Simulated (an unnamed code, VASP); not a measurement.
# Cross-check of AlN between VASP and the unnamed code, part 3 of 3

Wanted: the spread between two codes on one cell, functional and k mesh. The cell is taken from a series of runs on this material, whose earlier steps may have relaxed, scaled, displaced or heated it; both programs get it as it stands.

VASP 6.6.1 and the unnamed code.

So far: The structure; the unnamed code: zone-centre phonons, LDA; VASP: zone-centre phonons, LDA.

## Step 3: VASP: zone-centre phonons, LDA (continued)

Level of this step: LDA; plane waves and PAW (Al, N) (VASP).

Numbers of over 12 decimals in the logs are rounded to 6 here.

From OUTCAR (step 3):

```text
ion  position               nearest neighbor table
   1  0.333  0.667  0.750-   4 1.89   4 1.89   4 1.89   3 2.05   3 2.05   2 2.79   2 2.79   2 2.79
                             2 2.79   2 2.79   2 2.79
   2  0.667  0.333  0.250-   3 1.89   3 1.89   3 1.89   4 2.05   4 2.05   1 2.79   1 2.79   1 2.79
                             1 2.79   1 2.79   1 2.79
   3  0.333  0.667  0.250-   2 1.89   2 1.89   2 1.89   1 2.05   1 2.05
   4  0.667  0.333  0.750-   1 1.89   1 1.89   1 1.89   2 2.05   2 2.05

  LATTYP: Found a hexagonal cell.
 ALAT       =     3.2756591287
 C/A-ratio  =     1.2522077801

 Subroutine GETGRP returns: Found 24 space group operations
 (whereof 12 operations were pure point group operations)

The static configuration has the point symmetry D_3d.
 The point group associated with its full space group is D_6h.

 Found     48 irreducible k-points:

   k-points           NKPTS =     48   k-points in BZ     NKDIM =     48   number of bands    NBANDS=     14

   dimension x,y,z NGX =    28 NGY =   28 NGZ =   36
   dimension x,y,z NGXF=    56 NGYF=   56 NGZF=   72

   ENCUT  =  600.0 eV  44.10 Ry    6.64 a.u.   6.54  6.54  8.19*2*pi/ulx,y,z

   NELECT =      16.0000    total number of electrons

 k-points in reciprocal lattice and weights: Automatic mesh
   0.00000000  0.00000000  0.00000000       0.002
   0.11111111  0.00000000  0.00000000       0.012
   0.22222222  0.00000000  0.00000000       0.012
   0.33333333  0.00000000  0.00000000       0.012
   0.44444444  0.00000000  0.00000000       0.012
   0.11111111  0.11111111  0.00000000       0.012
   0.22222222  0.11111111  0.00000000       0.025
   0.33333333  0.11111111  0.00000000       0.025
   0.44444444  0.11111111  0.00000000       0.012
[...]
0.33333333  0.22222222  0.50000000       0.025
   0.33333333  0.33333333  0.50000000       0.004

 average (electrostatic) potential at core
       1 -69.0787       2 -69.0787       3 -58.7469       4 -58.7469

 POSITION                                       TOTAL-FORCE (eV/Angst)
 -----------------------------------------------------------------------------------
     -0.00000      1.89120      3.07635        -0.000000      0.000000      0.000000
      1.63783      0.94560      1.02545         0.000000     -0.000000      0.000000
     -0.00000      1.89120      1.02545        -0.000000     -0.000000      0.000000
      1.63783      0.94560      3.07635         0.000000     -0.000000      0.000000
 -----------------------------------------------------------------------------------
    total drift:                               -0.000000     -0.000000      0.000000

 MACROSCOPIC STATIC DIELECTRIC TENSOR (including local field effects in DFT)
 ------------------------------------------------------
           4.428374    -0.000000     0.000000
          -0.000000     4.428374    -0.000000
           0.000000    -0.000000     4.830209
 ------------------------------------------------------

 PIEZOELECTRIC TENSOR (including local field effects)  for field in x, y, z        (C/m^2)
          XX          YY          ZZ          XY          YZ          ZX
  --------------------------------------------------------------------------------
  x     0.00000     0.00000     0.00000     0.00000     0.00000     0.00000
  y     0.00000     0.00000     0.00000     0.00000     0.00000     0.00000
  z     0.00000     0.00000     0.00000     0.00000     0.00000     0.00000

 BORN EFFECTIVE CHARGES (including local field effects) (in |e|, cummulative output)
 ---------------------------------------------------------------------------------
 ion    1
    1     2.51448    -0.00000     0.00000
    2    -0.00000     2.51448     0.00000
    3    -0.00000     0.00000     3.09668
 ion    2
    1     2.51448    -0.00000     0.00000
    2    -0.00000     2.51448     0.00000
    3     0.00000     0.00000     3.09668
 ion    3
    1    -2.51448     0.00000     0.00000
    2     0.00000    -2.51448     0.00000
    3     0.00000     0.00000    -3.09668
 ion    4
    1    -2.51448     0.00000     0.00000
    2     0.00000    -2.51448     0.00000
    3    -0.00000     0.00000    -3.09668

 Eigenvectors and eigenvalues of the dynamical matrix
 ----------------------------------------------------

   1 f  =   21.222495 THz   133.344871 2PiTHz  707.906244 cm-1    87.769149 meV
             X         Y         Z           dx          dy          dz
     -0.000000  1.891203  3.076354     0.214222   -0.248261   -0.000000
      1.637830  0.945601  1.025451    -0.214222    0.248261    0.000000
     -0.000000  1.891203  1.025451     0.409276   -0.474308   -0.000000
      1.637830  0.945601  3.076354    -0.409276    0.474308    0.000000

   2 f  =   21.222495 THz   133.344871 2PiTHz  707.906244 cm-1    87.769149 meV
             X         Y         Z           dx          dy          dz
     -0.000000  1.891203  3.076354    -0.248261   -0.214222   -0.000000
      1.637830  0.945601  1.025451     0.248261    0.214222    0.000000
     -0.000000  1.891203  1.025451    -0.474308   -0.409276   -0.000000
      1.637830  0.945601  3.076354     0.474308    0.409276    0.000000

   3 f  =   20.745012 THz   130.344753 2PiTHz  691.979105 cm-1    85.794436 meV
             X         Y         Z           dx          dy          dz
     -0.000000  1.891203  3.076354    -0.000000    0.000000    0.037470
      1.637830  0.945601  1.025451    -0.000000    0.000000   -0.037470
     -0.000000  1.891203  1.025451     0.000000   -0.000000    0.706113
      1.637830  0.945601  3.076354     0.000000   -0.000000   -0.706113

   4 f  =   20.738845 THz   130.306009 2PiTHz  691.773420 cm-1    85.768934 meV
             X         Y         Z           dx          dy          dz
     -0.000000  1.891203  3.076354    -0.270001    0.312901   -0.000000
      1.637830  0.945601  1.025451    -0.270001    0.312901    0.000000
     -0.000000  1.891203  1.025451     0.374832   -0.434389   -0.000000
      1.637830  0.945601  3.076354     0.374832   -0.434389    0.000000

   5 f  =   20.738845 THz   130.306009 2PiTHz  691.773420 cm-1    85.768934 meV
             X         Y         Z           dx          dy          dz
     -0.000000  1.891203  3.076354     0.312901    0.270001   -0.000000
      1.637830  0.945601  1.025451     0.312901    0.270001    0.000000
     -0.000000  1.891203  1.025451    -0.434389   -0.374832   -0.000000
      1.637830  0.945601  3.076354    -0.434389   -0.374832    0.000000

   6 f  =   12.595834 THz    79.141961 2PiTHz  420.151805 cm-1    52.092161 meV
             X         Y         Z           dx          dy          dz
     -0.000000  1.891203  3.076354     0.000000    0.000000   -0.706113
      1.637830  0.945601  1.025451    -0.000000    0.000000    0.706113
     -0.000000  1.891203  1.025451    -0.000000    0.000000    0.037470
      1.637830  0.945601  3.076354     0.000000   -0.000000   -0.037470

   7 f  =   10.141058 THz    63.718145 2PiTHz  338.269272 cm-1    41.940026 meV
             X         Y         Z           dx          dy          dz
     -0.000000  1.891203  3.076354     0.409273   -0.474311   -0.000000
      1.637830  0.945601  1.025451    -0.409273    0.474311   -0.000000
     -0.000000  1.891203  1.025451    -0.214221    0.248263    0.000000
      1.637830  0.945601  3.076354     0.214221   -0.248263    0.000000

   8 f  =   10.141058 THz    63.718145 2PiTHz  338.269272 cm-1    41.940026 meV
             X         Y         Z           dx          dy          dz
     -0.000000  1.891203  3.076354    -0.474311   -0.409273   -0.000000
      1.637830  0.945601  1.025451     0.474311    0.409273    0.000000
     -0.000000  1.891203  1.025451     0.248263    0.214221    0.000000
      1.637830  0.945601  3.076354    -0.248263   -0.214221    0.000000

   9 f  =    8.735827 THz    54.888823 2PiTHz  291.395839 cm-1    36.128463 meV
             X         Y         Z           dx          dy          dz
     -0.000000  1.891203  3.076354     0.000000   -0.000000    0.413109
      1.637830  0.945601  1.025451    -0.000000    0.000000    0.413109
     -0.000000  1.891203  1.025451    -0.000000    0.000000   -0.573882
      1.637830  0.945601  3.076354     0.000000   -0.000000   -0.573882

  10 f/i=    0.000506 THz     0.003177 2PiTHz    0.016864 cm-1     0.002091 meV
             X         Y         Z           dx          dy          dz
     -0.000000  1.891203  3.076354    -0.316175    0.478775   -0.000000
      1.637830  0.945601  1.025451    -0.316175    0.478775   -0.000000
     -0.000000  1.891203  1.025451    -0.227749    0.344874   -0.000000
      1.637830  0.945601  3.076354    -0.227749    0.344874   -0.000000

  11 f/i=    0.000506 THz     0.003177 2PiTHz    0.016864 cm-1     0.002091 meV
             X         Y         Z           dx          dy          dz
     -0.000000  1.891203  3.076354    -0.478775   -0.316175    0.000000
      1.637830  0.945601  1.025451    -0.478775   -0.316175    0.000000
     -0.000000  1.891203  1.025451    -0.344874   -0.227749    0.000000
      1.637830  0.945601  3.076354    -0.344874   -0.227749    0.000000

  12 f/i=    0.002945 THz     0.018502 2PiTHz    0.098222 cm-1     0.012178 meV
             X         Y         Z           dx          dy          dz
     -0.000000  1.891203  3.076354    -0.000000   -0.000000   -0.573882
      1.637830  0.945601  1.025451    -0.000000   -0.000000   -0.573882
     -0.000000  1.891203  1.025451    -0.000000   -0.000000   -0.413109
      1.637830  0.945601  3.076354    -0.000000   -0.000000   -0.413109

 MACROSCOPIC STATIC DIELECTRIC TENSOR IONIC CONTRIBUTION
 ------------------------------------------------------
           3.700869    -0.000000    -0.000000
          -0.000000     3.700869     0.000000
          -0.000000     0.000000    31.641254
 ------------------------------------------------------

 ELASTIC MODULI CONTR FROM IONIC RELAXATION (kBar)
 Direction    XX          YY          ZZ          XY          YZ          ZX
 --------------------------------------------------------------------------------
 XX        -929.3045    929.3045      0.0000      0.0000      0.0000      0.0000
 YY         929.3045   -929.3045     -0.0000      0.0000     -0.0000     -0.0000
 ZZ           0.0000     -0.0000     -0.0000     -0.0000      0.0000      0.0000
 XY           0.0000      0.0000     -0.0000   -929.3045      0.0000      0.0000
 YZ           0.0000     -0.0000      0.0000      0.0000     -0.0000     -0.0000
 ZX           0.0000     -0.0000      0.0000      0.0000     -0.0000     -0.0000
 --------------------------------------------------------------------------------

 PIEZOELECTRIC TENSOR IONIC CONTR  for field in x, y, z        (C/m^2)
          XX          YY          ZZ          XY          YZ          ZX
  --------------------------------------------------------------------------------
  x     0.00000    -0.00000     0.00000    -0.00000     0.00000    -0.00000
  y    -0.00000     0.00000     0.00000    -0.00000     0.00000     0.00000
  z    -0.00000     0.00000     0.00000     0.00000    -0.00000    -0.00000
```

## Step 4: Side by side

Known differences besides the potentials themselves: fixed occupations in the unnamed code, narrow Gaussian smearing in VASP; VASP's response is taken on the typed mesh, the unnamed code refines its own for the field response alone; the cutoff is 420 eV in the unnamed code and 600 eV in VASP; VASP's log shows a relativistic correction to its local exchange, the unnamed code's none. Total energies have different zeros and are not compared.

Both answers:

```
                                     quantity  unnamed  VASP  difference
                                        ε∞ xx    4.44   4.43     +0.19 %
                                        ε∞ yy    4.44   4.43     +0.19 %
                                        ε∞ zz    4.84   4.83     +0.21 %
Born charge of Al1 (mean of the diagonal) (e)    2.73   2.71       +0.02
 Born charge of N3 (mean of the diagonal) (e)   -2.73  -2.71       -0.02
                        optical mode 1 (cm⁻¹)   284.6  291.4     -2.33 %
                   optical mode 2 to 3 (cm⁻¹)   337.9  338.3     -0.11 %
                        optical mode 4 (cm⁻¹)   417.2  420.2     -0.71 %
                   optical mode 5 to 6 (cm⁻¹)   685.2  691.8     -0.95 %
                        optical mode 7 (cm⁻¹)   687.6  692.0     -0.64 %
                   optical mode 8 to 9 (cm⁻¹)   701.1  707.9     -0.96 %
```

Modes are paired by rising frequency, not by their patterns, so a pair may set unlike modes beside each other; they are those without the splitting of longitudinal modes.

## Step 5: Results

| Item | Value |
| --- | --- |
| r.m.s. difference of the optical zone-centre modes, each program's sorted by frequency (zone-centre phonons, LDA) | 5.3 cm⁻¹ |
| difference in optical mode 1 (zone-centre phonons, LDA) | -2.3 % |

What this shows: The r.m.s. difference of the optical zone-centre modes, each program's sorted by frequency is 5.3 cm⁻¹ (zone-centre phonons, LDA). Among the rows given in per cent, the largest difference of the zone-centre phonons, LDA pair is in optical mode 1, -2.3 %. How closely two codes agree says nothing of how well the functional describes the real material.

What the underlying runs cost (LDA, AlN, 4 atoms, k-mesh 9×9×6), on shared hosts:

| program | run | cutoff | hardware | wall time |
| --- | --- | --- | --- | --- |
| VASP | DFPT phonons and dielectric response | 600 eV | 2 MPI ranks of Intel Xeon Platinum 8259CL at 2.50GHz (Skylake/Cascade Lake) | not given |
| unnamed code | DFPT phonons | 420 eV | 2 threads of Arm Neoverse V2 | 32 s |

[Lines on the potential files, build, host, timing and source positions are cut from VASP's logs without a mark.]

[Logs are printed without paths, hosts, clocks, repeated set-up lines and the standing remarks that a program may print on its own settings, such as how far it seeks lower states.]

[Hosts, paths, dates, database ids (printed as entryN), source tags and the programs' standing remarks are cut or masked in the printed files.]

[VASP runs that did not converge can be left out without a line of their own.]
